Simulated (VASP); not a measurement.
# A VASP study of MnSb (PBE + U): structure first, properties next, part 7 of 13

What structure does MnSb take at this level, and what are its properties? The start is a cell from a database of measured crystal structures.

VASP 6.6.1, plane waves and PAW; the level of theory is named at each step.

Still holding for the runs below: The magnetic order is the lowest of the few collinear ones that converged above; longer or canted patterns were not tried. The k-mesh is coarse for a metal. A U on the itinerant d states of such a compound is hard to justify; it moves the bands at the Fermi level and favours large moments.

So far, pressure (GPa): step 2 (magnetic order: ferromagnetic) 7.32; step 4 (magnetic order: antiferromagnetic, q = (0, 0, 1/2)) 7.01; step 5 (magnetic order: antiferromagnetic, q = (1/2, 1/2, 1/2)) 7.32; step 6 (magnetic order: antiferromagnetic, q = (1/2, 1/2, 0)) 7.23; step 8 (relaxing cell and atoms (PBE + U)) -0.0528.

The database entry behind the starting cell differs from later determinations by our own check (a about 0.5 % long), so it need not match the best structure at ambient conditions.

**9. Second relaxation**

Level of this step: PBE, DFT+U (Mn d 4 eV), spin-polarised from a ferromagnetic start; plane waves and PAW (Mn_pv, Sb) (VASP).

The basis stayed that of the start cell while the cell moved. A rerun from the cell reached resets it; the error of the finite cutoff stays.

Input file INCAR:

```
SYSTEM = MnSb
PREC = Accurate
ENCUT = 400
EDIFF = 1E-06
NELM = 100
ISMEAR = 0
SIGMA = 0.05
LREAL = .FALSE.
ALGO = Normal
GGA = PE
NBANDS = 31
ISPIN = 2
MAGMOM = 4.21 4.21 -0.19 -0.19
LDAU = .TRUE.
LDAUTYPE = 2
LDAUL = 2 -1
LDAUU = 4 0
LDAUJ = 0 0
LDAUPRINT = 1
LASPH = .TRUE.
LMAXMIX = 4
LORBIT = 11
LWAVE = .FALSE.
LCHARG = .FALSE.
KPAR = 8
IBRION = 2
NSW = 60
ISIF = 3
EDIFFG = -0.01
```

Input file POSCAR:

```
MnSb
1.0
    4.2768226111      0.0000000000      0.0000000000
   -2.1384113055      3.7038370287      0.0000000000
    0.0000000000      0.0000000000      6.0822175171
Mn Sb
2 2
Direct
    0.0000000000      0.0000000000      0.0000000000
    0.0000000000      0.0000000000      0.5000000000
    0.3333333333      0.6666666667      0.2500000000
    0.6666666667      0.3333333333      0.7500000000
```

Input file KPOINTS:

```
Automatic mesh
0
Gamma
6 6 4
0 0 0
```

Potentials, in the order of the species: Mn_pv and Sb (PBE family, release 64).

Launch:

```
$ mpirun -np 8 vasp_std
```

The program printed:

```text
[... set-up lines as in an earlier step ...]
 entering main loop
       N       E                     dE             d eps       ncg     rms          rms(c)
DAV:   1     0.268573595835E+03    0.26857E+03   -0.16583E+04  2988   0.927E+02
DAV:   2    -0.863593497973E+01   -0.27721E+03   -0.26535E+03  2779   0.289E+02
DAV:   3    -0.214765829959E+02   -0.12841E+02   -0.12653E+02  3097   0.715E+01
DAV:   4    -0.216886330906E+02   -0.21205E+00   -0.21160E+00  2808   0.914E+00
DAV:   5    -0.216938651084E+02   -0.52320E-02   -0.52320E-02  3040   0.157E+00    0.123E+01
DAV:   6    -0.223688734707E+02   -0.67501E+00   -0.17117E+01  2821   0.418E+01    0.174E+01
DAV:   7    -0.224667245821E+02   -0.97851E-01   -0.23818E+00  2751   0.150E+01    0.686E+00
DAV:   8    -0.224504660602E+02    0.16259E-01   -0.23823E-01  3050   0.437E+00    0.371E+00
DAV:   9    -0.224463614469E+02    0.41046E-02   -0.62161E-02  2898   0.203E+00    0.983E-01
DAV:  10    -0.224516708656E+02   -0.53094E-02   -0.12483E-02  2907   0.112E+00    0.328E-01
DAV:  11    -0.224521931731E+02   -0.52231E-03   -0.19658E-03  2938   0.267E-01    0.158E-01
DAV:  12    -0.224522388280E+02   -0.45655E-04   -0.28253E-04  2821   0.156E-01    0.884E-02
DAV:  13    -0.224522916940E+02   -0.52866E-04   -0.63332E-05  2895   0.633E-02    0.266E-02
DAV:  14    -0.224522948361E+02   -0.31421E-05   -0.11666E-05  2908   0.236E-02    0.901E-03
DAV:  15    -0.224522949292E+02   -0.93160E-07   -0.16082E-06  2065   0.105E-02
   1 F= -.22452295E+02 E0= -.22451606E+02  d E =-.224523E+02  mag=     8.2889
 curvature:   0.00 expect dE= 0.000E+00 dE for cont linesearch  0.000E+00
 trial: gam= 0.00000 g(F)=  0.134E-49 g(S)=  0.119E-03 ort = 0.000E+00 (trialstep = 0.100E+01)
 search vector abs. value=  0.119E-03
 bond charge predicted
       N       E                     dE             d eps       ncg     rms          rms(c)
DAV:   1    -0.224546612678E+02   -0.23664E-02   -0.33149E-02  2821   0.187E+00    0.477E-01
DAV:   2    -0.224524653982E+02    0.21959E-02   -0.87427E-03  2870   0.107E+00    0.452E-01
DAV:   3    -0.224524421952E+02    0.23203E-04   -0.29988E-04  2793   0.164E-01    0.762E-02
DAV:   4    -0.224523684799E+02    0.73715E-04   -0.99100E-05  2896   0.780E-02    0.442E-02
DAV:   5    -0.224523434280E+02    0.25052E-04   -0.64755E-05  2745   0.420E-02    0.181E-02
DAV:   6    -0.224523419113E+02    0.15167E-05   -0.28065E-06  2607   0.119E-02    0.126E-02
DAV:   7    -0.224523417774E+02    0.13386E-06   -0.11659E-06  1541   0.845E-03
   2 F= -.22452342E+02 E0= -.22451653E+02  d E =-.468482E-04  mag=     8.2868
 trial-energy change:   -0.000047  1 .order   -0.000045   -0.000119    0.000028
 step:   0.8088(harm=  0.8088)  dis= 0.00000  next Energy=   -22.452343 (dE=-0.480E-04)
 reached required accuracy - stopping structural energy minimisation
```

Run time: 25 s. Hardware: 8 MPI ranks of Intel Xeon 6975P-C (Granite Rapids), shared host; peak memory 2 GiB.

From OUTCAR (step 9):

```text
   ENCUT  =  400.0 eV  29.40 Ry    5.42 a.u.   6.97  6.97  9.92*2*pi/ulx,y,z

   NELECT =      36.0000    total number of electrons

atom =   1  type =  1  l = 2

 onsite density matrix

spin component  1

  0.9168 -0.0000 -0.0000  0.0088  0.0000
 -0.0000  0.9142  0.0000  0.0000  0.0088
 -0.0000  0.0000  0.9175 -0.0000  0.0000
  0.0088  0.0000 -0.0000  0.9142  0.0000
  0.0000  0.0088  0.0000  0.0000  0.9168

spin component  2

  0.0584  0.0000 -0.0000 -0.0518 -0.0000
  0.0000  0.0875 -0.0000  0.0000 -0.0518
 -0.0000 -0.0000  0.0339  0.0000  0.0000
 -0.0518  0.0000  0.0000  0.0875 -0.0000
 -0.0000 -0.0518  0.0000 -0.0000  0.0584

 occupancies and eigenvectors

  o =  0.0191  v =  0.0000  0.0000  0.0000  0.0000  0.0000 -0.6064  0.3919 -0.0000 -0.4599  0.5169      0.0000  0.0000  0.0000  0.0000  0.0000  0.0000  0.0000  0.0000  0.0000  0.0000
  o =  0.0191  v =  0.0000  0.0000  0.0000  0.0000  0.0000 -0.5169 -0.4599 -0.0000 -0.3919 -0.6064      0.0000  0.0000  0.0000  0.0000  0.0000  0.0000  0.0000  0.0000  0.0000  0.0000
  o =  0.0339  v =  0.0000  0.0000  0.0000  0.0000  0.0000  0.0000 -0.0000 -1.0000  0.0000 -0.0000      0.0000  0.0000  0.0000  0.0000  0.0000  0.0000  0.0000  0.0000  0.0000  0.0000
  o =  0.1268  v =  0.0000  0.0000  0.0000  0.0000  0.0000 -0.4588 -0.5186  0.0000  0.6050  0.3932      0.0000  0.0000  0.0000  0.0000  0.0000  0.0000  0.0000  0.0000  0.0000  0.0000
  o =  0.1268  v =  0.0000  0.0000  0.0000  0.0000  0.0000  0.3932 -0.6050 -0.0000 -0.5186  0.4588      0.0000  0.0000  0.0000  0.0000  0.0000  0.0000  0.0000  0.0000  0.0000  0.0000
  o =  0.9066  v =  0.4957  0.4930  0.0000 -0.5748 -0.4252  0.0000  0.0000  0.0000  0.0000  0.0000      0.0000  0.0000  0.0000  0.0000  0.0000  0.0000  0.0000  0.0000  0.0000  0.0000
  o =  0.9066  v =  0.4252 -0.5748  0.0000 -0.4930  0.4957  0.0000  0.0000  0.0000  0.0000  0.0000      0.0000  0.0000  0.0000  0.0000  0.0000  0.0000  0.0000  0.0000  0.0000  0.0000
  o =  0.9175  v =  0.0000 -0.0000  1.0000  0.0000 -0.0000  0.0000  0.0000  0.0000  0.0000  0.0000      0.0000  0.0000  0.0000  0.0000  0.0000  0.0000  0.0000  0.0000  0.0000  0.0000
  o =  0.9244  v =  0.5748 -0.4252 -0.0000  0.4957 -0.4930  0.0000  0.0000  0.0000  0.0000  0.0000      0.0000  0.0000  0.0000  0.0000  0.0000  0.0000  0.0000  0.0000  0.0000  0.0000
  o =  0.9244  v =  0.4930  0.4957 -0.0000  0.4252  0.5748  0.0000  0.0000  0.0000  0.0000  0.0000      0.0000  0.0000  0.0000  0.0000  0.0000  0.0000  0.0000  0.0000  0.0000  0.0000

atom =   2  type =  1  l = 2

 onsite density matrix

spin component  1

  0.9168  0.0000 -0.0000 -0.0088  0.0000
  0.0000  0.9142 -0.0000  0.0000 -0.0088
 -0.0000 -0.0000  0.9175  0.0000  0.0000
 -0.0088  0.0000  0.0000  0.9142 -0.0000
  0.0000 -0.0088  0.0000 -0.0000  0.9168

spin component  2

  0.0584 -0.0000 -0.0000  0.0518 -0.0000
 -0.0000  0.0875  0.0000  0.0000  0.0518
 -0.0000  0.0000  0.0339 -0.0000  0.0000
  0.0518  0.0000 -0.0000  0.0875  0.0000
 -0.0000  0.0518  0.0000  0.0000  0.0584

 occupancies and eigenvectors

  o =  0.0191  v =  0.0000  0.0000  0.0000  0.0000  0.0000 -0.6035 -0.3945 -0.0000  0.4577  0.5203      0.0000  0.0000  0.0000  0.0000  0.0000  0.0000  0.0000  0.0000  0.0000  0.0000
  o =  0.0191  v =  0.0000  0.0000  0.0000  0.0000  0.0000 -0.5203  0.4577 -0.0000  0.3945 -0.6035      0.0000  0.0000  0.0000  0.0000  0.0000  0.0000  0.0000  0.0000  0.0000  0.0000
  o =  0.0339  v =  0.0000  0.0000  0.0000  0.0000  0.0000  0.0000  0.0000 -1.0000 -0.0000 -0.0000      0.0000  0.0000  0.0000  0.0000  0.0000  0.0000  0.0000  0.0000  0.0000  0.0000
  o =  0.1268  v =  0.0000  0.0000  0.0000  0.0000  0.0000 -0.4585  0.5189  0.0000 -0.6046  0.3935      0.0000  0.0000  0.0000  0.0000  0.0000  0.0000  0.0000  0.0000  0.0000  0.0000
  o =  0.1268  v =  0.0000  0.0000  0.0000  0.0000  0.0000  0.3935  0.6046 -0.0000  0.5189  0.4585      0.0000  0.0000  0.0000  0.0000  0.0000  0.0000  0.0000  0.0000  0.0000  0.0000
  o =  0.9066  v =  0.4957 -0.4930  0.0000  0.5748 -0.4252  0.0000  0.0000  0.0000  0.0000  0.0000      0.0000  0.0000  0.0000  0.0000  0.0000  0.0000  0.0000  0.0000  0.0000  0.0000
  o =  0.9066  v =  0.4252  0.5748  0.0000  0.4930  0.4957  0.0000  0.0000  0.0000  0.0000  0.0000      0.0000  0.0000  0.0000  0.0000  0.0000  0.0000  0.0000  0.0000  0.0000  0.0000
  o =  0.9175  v =  0.0000  0.0000  1.0000 -0.0000 -0.0000  0.0000  0.0000  0.0000  0.0000  0.0000      0.0000  0.0000  0.0000  0.0000  0.0000  0.0000  0.0000  0.0000  0.0000  0.0000
  o =  0.9244  v =  0.5748  0.4251 -0.0000 -0.4958 -0.4930  0.0000  0.0000  0.0000  0.0000  0.0000      0.0000  0.0000  0.0000  0.0000  0.0000  0.0000  0.0000  0.0000  0.0000  0.0000
  o =  0.9244  v =  0.4930 -0.4958 -0.0000 -0.4251  0.5748  0.0000  0.0000  0.0000  0.0000  0.0000      0.0000  0.0000  0.0000  0.0000  0.0000  0.0000  0.0000  0.0000  0.0000  0.0000

 E-fermi :   6.5278

 spin component 1
 k-point     1 :       0.0000    0.0000    0.0000
  band No.  band energies     occupation
    ...
     15       1.7956      1.00000
     16       1.7956      1.00000
     17       2.1659      1.00000
     18       2.1659      1.00000
     19       3.5496      1.00000
     20       7.0208      0.00000
     21       7.0208      0.00000
     22       7.9378      0.00000
     23       7.9378      0.00000
     24       8.8726      0.00000
    ...

 k-point     2 :       0.1667    0.0000    0.0000
  band No.  band energies     occupation
    ...
     17       2.1387      1.00000
     18       2.1644      1.00000
     19       3.5787      1.00000
     20       4.9801      1.00000
     21       6.1095      1.00000
     22       6.7372      0.00000
     23       8.4468      0.00000
     24       8.5969      0.00000
     25      10.4217      0.00000
     26      10.7983      0.00000
    ...

  Total        0.0172737      0.0172737      0.0071926      0.0000000      0.0000000      0.0000000
  in kB        0.2878458      0.2878458      0.1198554      0.0000000      0.0000000      0.0000000
  external PRESSURE =       0.2318490 kB  Pullay stress =       0.0000000 kB

 POSITION                                       TOTAL-FORCE (eV/Angst)
 -----------------------------------------------------------------------------------
      4.27403     -0.00000      6.07760        -0.000000      0.000000      0.000000
      4.27403     -0.00000      3.03880        -0.000000     -0.000000      0.000000
     -0.00000      2.46761      1.51940         0.000000     -0.000000      0.000000
      2.13701      1.23380      4.55820        -0.000000      0.000000     -0.000000
 -----------------------------------------------------------------------------------
    total drift:                                0.000000      0.000000      0.000000

  FREE ENERGIE OF THE ION-ELECTRON SYSTEM (eV)
  ---------------------------------------------------
  free  energy   TOTEN  =       -22.4523417774 eV

  energy  without entropy=      -22.4509647331  energy(sigma->0) =      -22.45165326

 magnetization (x)
# of ion       s       p       d       tot
------------------------------------------
    1        0.052   0.031   4.244   4.328
    2        0.052   0.031   4.244   4.328
    3        0.016  -0.225   0.004  -0.205
    4        0.016  -0.225   0.004  -0.205
--------------------------------------------------
tot          0.136  -0.388   8.497   8.245

[... 5 parts as in an earlier step ...]

[... 17 further parts left out ...]
```

CONTCAR:

```
MnSb
   1.00000000000000
     4.2740251998615886   -0.0000000000000378    0.0000000000000000
    -2.1370125998808596    3.7014143995027076   -0.0000000000000000
    -0.0000000000000000    0.0000000000000000    6.0776023387458604
  Mn              Sb
     2     2
Direct
     1.0000000000000000    0.0000000000000000    1.0000000000000000
     1.0000000000000000    0.0000000000000000    0.5000000000000000
     0.3333333332999970    0.6666666667000030    0.2500000000000000
     0.6666666667000030    0.3333333332999970    0.7500000000000000
```

Little changed from the start: no atom moved by 0.005 Å and no cell edge by 0.1 %.

This step gave:

```
free energy (TOTEN)                               : -22.45 eV
energy at zero smearing                           : -22.45 eV
Fermi energy                                      : 6.528 eV
pressure                                          : 0.02318 GPa
moment of the cell, from the last line of the log : 8.287 μB
SCF cycles over all ionic steps                   : 22
```

It ends with forces that vanish by symmetry and a pressure of 0.02 GPa.

(Continued in part 8 of 13.)

[Lines on the potential files, build, host, timing and source positions are cut from VASP's logs without a mark.]

[Logs are printed without paths, hosts, clocks, repeated set-up lines and the standing remarks that a program may print on its own settings, such as how far it seeks lower states.]

[Hosts, paths, dates, database ids (printed as entryN), source tags and the programs' standing remarks are cut or masked in the printed files.]

[A measured line is paired with the nearest computed mode of its activity, which favours agreement.]

[In band tables of VASP the shares of atoms and orbitals are scaled to a sum of 1 inside the atoms' spheres.]
